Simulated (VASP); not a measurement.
# BeB15N15 (a cell with a defect) in VASP: notebook, part 3 of 3

VASP 6.6.1. Earlier steps stand in the parts before.

### 5 Single point, HSE06

Contents of POSCAR:

```
BeB15N15
1.0
   -3.6241103844      3.6241103844     -3.6241103844
    3.6241103844      3.6241103844      3.6241103844
    3.6241103844     -3.6241103844     -3.6241103844
B Be N
15 1 15
Direct
    0.0007230840     -0.0013911302     -0.0580701486
    0.0054685876      0.2520473403      0.7461810319
    0.0054768392      0.4962593213      0.5019861473
    0.0007224056      0.6919951890      0.2485362962
    0.2541647241      0.0033516900      0.7461851100
    0.2541676875      0.4962533843      0.2532893083
    0.2427476426      0.7465371178     -0.0035263869
    0.4983679018      0.0033541604      0.5019825226
    0.4983614007      0.2520466493      0.2532843568
    0.5009628994      0.4988495278      0.0048467296
    0.5009695966      0.7549238415      0.7487839166
    0.6941169625     -0.0013898149      0.2485381506
    0.7486586716      0.2406317664     -0.0035248347
    0.7570335216      0.4988503205      0.7487789610
    0.7486561021      0.7465381001      0.4905602795
    0.2978627859      0.2957478271      0.5456798832
    0.0000091842      0.2455592563      0.0014939186
    0.0048303528      0.5004592961      0.7503954395
    0.0000097160      0.7515537735      0.4954921287
    0.2476723910     -0.0021101888      0.0014902622
    0.2511311982      0.2490146091      0.7621634349
    0.2511466712      0.5122515763      0.4989600789
    0.2476742808      0.7515598578      0.2478267254
    0.5025830210      0.0027202158      0.7504000535
    0.5143503164      0.2490193823      0.4989511196
    0.5025794627      0.5004609275      0.2526439156
    0.5038665495      0.7518145473      0.0017481975
    0.7536754894     -0.0021089323      0.4954883936
    0.7536838468      0.2455575342      0.2478269665
    0.7539305000      0.5017630895      0.0017466238
    0.7539322862      0.7518155548      0.7516852645
```

Contents of INCAR.step1:

```
PREC     = Accurate       # precision mode
ENCUT    = 520            # plane-wave cutoff, eV
EDIFF    = 1E-5           # SCF threshold, eV
ISMEAR   = -1             # smearing method
SIGMA    = 0.01           # smearing width, eV
LREAL    = Auto         
LASPH    = True           # aspherical terms in the spheres
NELM     = 120            # most SCF steps
ALGO     = Normal         # electronic algorithm
ISIF     = 2              # what is computed and relaxed
LWAVE    = True           # write WAVECAR
LCHARG   = False          # write CHGCAR
GGA      = PE             # functional
NELECT   = 120.0        
NBANDS   = 82             # bands
GGA_COMPAT= False        
ISYM     = -1
```

Contents of INCAR.step2:

```
PREC     = Accurate       # precision mode
ENCUT    = 520            # plane-wave cutoff, eV
EDIFF    = 1E-6           # SCF threshold, eV
ISMEAR   = -1             # smearing method
SIGMA    = 0.01           # smearing width, eV
LREAL    = Auto         
LASPH    = True           # aspherical terms in the spheres
NELM     = 120            # most SCF steps
ALGO     = Normal         # electronic algorithm
ISIF     = 2              # what is computed and relaxed
LWAVE    = False          # write WAVECAR
LCHARG   = False          # write CHGCAR
GGA      = PE             # functional
LHFCALC  = True           # exact exchange
HFSCREEN = 0.2079         # screening, 1/A
PRECFOCK = Fast         
ISTART   = 1            
NELECT   = 120.0        
NBANDS   = 82             # bands
GGA_COMPAT= False        
ISYM     = -1
```

Contents of KPOINTS:

```
explicit points
1
Reciprocal
  0.25000000   0.25000000   0.25000000 1
```

Potentials or basis: VASP PAW PBE potentials, release 64 (B, Be, N).

Launch:

```sh
> cat potpaw_PBE.64/B/POTCAR potpaw_PBE.64/Be/POTCAR potpaw_PBE.64/N/POTCAR > POTCAR
> cp INCAR.step1 INCAR
> mpirun -np 1 vasp_std > vasp.out
> cp INCAR.step2 INCAR
> mpirun -np 1 vasp_std > vasp.out
```

OUTCAR:

```text
PREC = Accurate
   ENCUT = 520
   EDIFF = 1E-6
   ISMEAR = -1
   LREAL = Auto
   LASPH = True
   NELM = 120
   ISIF = 2
   GGA = PE
   LHFCALC = True
   HFSCREEN = 0.2079
   PRECFOCK = Fast
   ISTART = 1
   NELECT = 120.0
   ISYM = -1

 ion  position               nearest neighbor table
   1  0.001  0.999  0.942-  31 1.47  17 1.47  20 1.47
   2  0.005  0.252  0.746-  21 1.52  18 1.55  28 1.58  17 1.63
   3  0.005  0.496  0.502-  22 1.52  18 1.55  29 1.58  19 1.63
   4  0.001  0.692  0.249-  30 1.47  23 1.47  19 1.47
   5  0.254  0.003  0.746-  21 1.52  24 1.55  19 1.58  20 1.63
   6  0.254  0.496  0.253-  22 1.52  26 1.55  17 1.58  23 1.63
   7  0.243  0.747  0.996-  18 1.53  23 1.56  20 1.56  27 1.62
   8  0.498  0.003  0.502-  25 1.52  24 1.55  23 1.58  28 1.63
   9  0.498  0.252  0.253-  25 1.52  26 1.55  20 1.58  29 1.63
  10  0.501  0.499  0.005-  26 1.55  21 1.55  30 1.59  27 1.59
  11  0.501  0.755  0.749-  24 1.55  22 1.55  31 1.59  27 1.59
  12  0.694  0.999  0.249-  27 1.47  29 1.47  28 1.47
  13  0.749  0.241  0.996-  24 1.53  29 1.56  17 1.56  30 1.62
  14  0.757  0.499  0.749-  18 1.55  25 1.55  31 1.59  30 1.59
  15  0.749  0.747  0.491-  26 1.53  28 1.56  19 1.56  31 1.62
  16  0.298  0.296  0.546-  21 1.58  25 1.58  22 1.58
  17  0.000  0.246  0.001-   1 1.47  13 1.56   6 1.58   2 1.63
  18  0.005  0.500  0.750-   7 1.53  14 1.55   2 1.55   3 1.55
  19  0.000  0.752  0.495-   4 1.47  15 1.56   5 1.58   3 1.63
  20  0.248  0.998  0.001-   1 1.47   7 1.56   9 1.58   5 1.63
  21  0.251  0.249  0.762-   2 1.52   5 1.52  10 1.55  16 1.58
  22  0.251  0.512  0.499-   6 1.52   3 1.52  11 1.55  16 1.58
  23  0.248  0.752  0.248-   4 1.47   7 1.56   8 1.58   6 1.63
  24  0.503  0.003  0.750-  13 1.53  11 1.55   5 1.55   8 1.55
  25  0.514  0.249  0.499-   9 1.52   8 1.52  14 1.55  16 1.58
  26  0.503  0.500  0.253-  15 1.53  10 1.55   9 1.55   6 1.55
  27  0.504  0.752  0.002-  12 1.47  10 1.59  11 1.59   7 1.62
[... 148 lines left out ...]
   NKREDY  =     1    reduce k-point grid by
   NKREDZ  =     1    reduce k-point grid by
   AEXX    =    0.2500 exact exchange contribution
   HFSCREEN=    0.2079 screening length (either q_TF or 0.3 A-1)
   HFSCREENC=   0.2079 screening length for correlation (either q_TF or 0.3 A-1)
   ENCUTFOCK=  -1.0 apply spherical cutoff to Coloumb kernel
   IVDW    =     0    specifies the selected vdW correction
   LEPSILON=     F    determine dielectric tensor
   LRPA    =     F    only Hartree local field effects (RPA)
 non-spin polarized calculation
  energy-cutoff  :      520.00
  volume of cell :      190.40
 maximum number of plane-waves:      5072
 NGX is ok and might be reduce to    48
  NGX = 24; NGY = 24; NGZ = 24

 number of electron     120.0000007 magnetization

 Free energy of the ion-electron system (eV)
  ---------------------------------------------------
  ext. energy  EPLUGINS =         0.00000000
  ---------------------------------------------------
  free energy    TOTEN  =      -322.90156537 eV

  energy without entropy =     -322.90156537  energy(sigma->0) =     -322.90156537

 E-fermi :   5.3834     XC(G=0): -10.1175

 val. band max:        5.1270941749   @ k =   0.2500   0.2500   0.2500
 cond. band min:       9.4090754923   @ k =   0.2500   0.2500   0.2500
 fundamental gap:      4.2819813174
 Fermi energy:         5.3833519760

 k-point     1 :       0.2500    0.2500    0.2500
  band No.  band energies     occupation
      1     -14.4586      2.00000
      2     -14.4585      2.00000
      3     -14.2748      2.00000
      4     -13.5661      2.00000
      5     -11.2997      2.00000
      6     -11.2996      2.00000
[... 64 lines left out ...]
     71      15.7287      0.00000
     72      16.0306      0.00000
 [bands above 72 left out]

------------------------ aborting loop because EDIFF is reached ----------------------------------------

  FORCE on cell =-STRESS in cart. coord.  units (eV):
  Direction    XX          YY          ZZ          XY          YZ          ZX
  --------------------------------------------------------------------------------------
  -------------------------------------------------------------------------------------
  Total      -20.6293712    -20.6268983    -20.6284108     -2.9389741      2.9398985      2.9390077
  in kB     -173.5930487   -173.5722394   -173.5849671    -24.7310242     24.7388023     24.7313063
  external PRESSURE =    -173.5834184 kB  Pullay stress =       0.0000000 kB

 VOLUME and BASIS-vectors are now :
 -----------------------------------------------------------------------------
  energy-cutoff  :      520.00
  volume of cell :      190.40
      direct lattice vectors                 reciprocal lattice vectors
    -3.624110384  3.624110384 -3.624110384     0.000000000  0.137964893 -0.137964893
     3.624110384  3.624110384  3.624110384     0.137964893  0.137964893  0.000000000
     3.624110384 -3.624110384 -3.624110384     0.137964893  0.000000000 -0.137964893

 POSITION                                       TOTAL-FORCE (eV/Angst)
 -----------------------------------------------------------------------------------
      7.03011      0.20803      0.20279        -0.065327      0.063707      0.065862
      3.59787     -1.77098     -1.81061         0.034876     -0.010436     -0.002514
      3.59790     -0.00091     -0.04060         0.034681      0.001887      0.010038
      3.40597      1.60976      1.60453        -0.064274     -0.066109     -0.064061
      1.79528     -1.77099     -3.61323         0.002516     -0.009458     -0.035453
      1.79529      1.80166     -0.04060         0.002500      0.035730      0.009948
[... 23 lines left out ...]
     -0.90755      4.54444     -0.92021        -0.022926     -0.023068     -0.054607
      2.71652      2.73281     -2.73186        -0.021980      0.054148      0.022756
 -----------------------------------------------------------------------------------
    total drift:                               -0.006677     -0.005136      0.004949

  FREE ENERGIE OF THE ION-ELECTRON SYSTEM (eV)
  ---------------------------------------------------
  free  energy   TOTEN  =      -322.9015653689 eV

  energy  without entropy=     -322.9015653689  energy(sigma->0) =     -322.90156537
```

It took 3.3 min on 1 thread of Intel Xeon 6975P-C (Granite Rapids), shared host; peak memory 0.45 GiB.

What came out:

```
Free energy   : -322.9016 eV
Largest force : 0.113 eV/Å
```

Forces on the atoms (eV/Å):
```
B   -0.065  0.064  0.066
B    0.035 -0.010 -0.003
B    0.035  0.002  0.010
B   -0.064 -0.066 -0.064
B    0.003 -0.009 -0.035
B    0.003  0.036  0.010
B   -0.012 -0.002  0.002
B   -0.010  0.003 -0.036
B   -0.010  0.036 -0.003
B    0.015 -0.012 -0.014
B    0.015  0.013  0.011
B    0.064 -0.066  0.064
B   -0.003 -0.003  0.013
B   -0.012  0.014 -0.015
B   -0.003 -0.013  0.003
Be   0.043  0.043 -0.042
N   -0.047  0.027  0.025
N    0.000 -0.006  0.007
N   -0.047 -0.025 -0.026
N   -0.025  0.028  0.047
N    0.027  0.011 -0.027
N    0.026  0.025 -0.011
N   -0.026 -0.047 -0.028
N   -0.006 -0.005  0.001
N    0.010  0.026 -0.026
N   -0.005 -0.001  0.005
N    0.054 -0.022  0.023
N    0.027 -0.026  0.047
N    0.028 -0.047  0.027
N   -0.023 -0.023 -0.055
N   -0.022  0.054  0.023
```

Caveat: the cell carries a net charge on a neutralising background, which shifts energy and pressure; the cell is charged against a uniform background, so pressure and absolute levels hang on convention; the PAW data sets were made with another functional, which shifts forces and pressure a little.
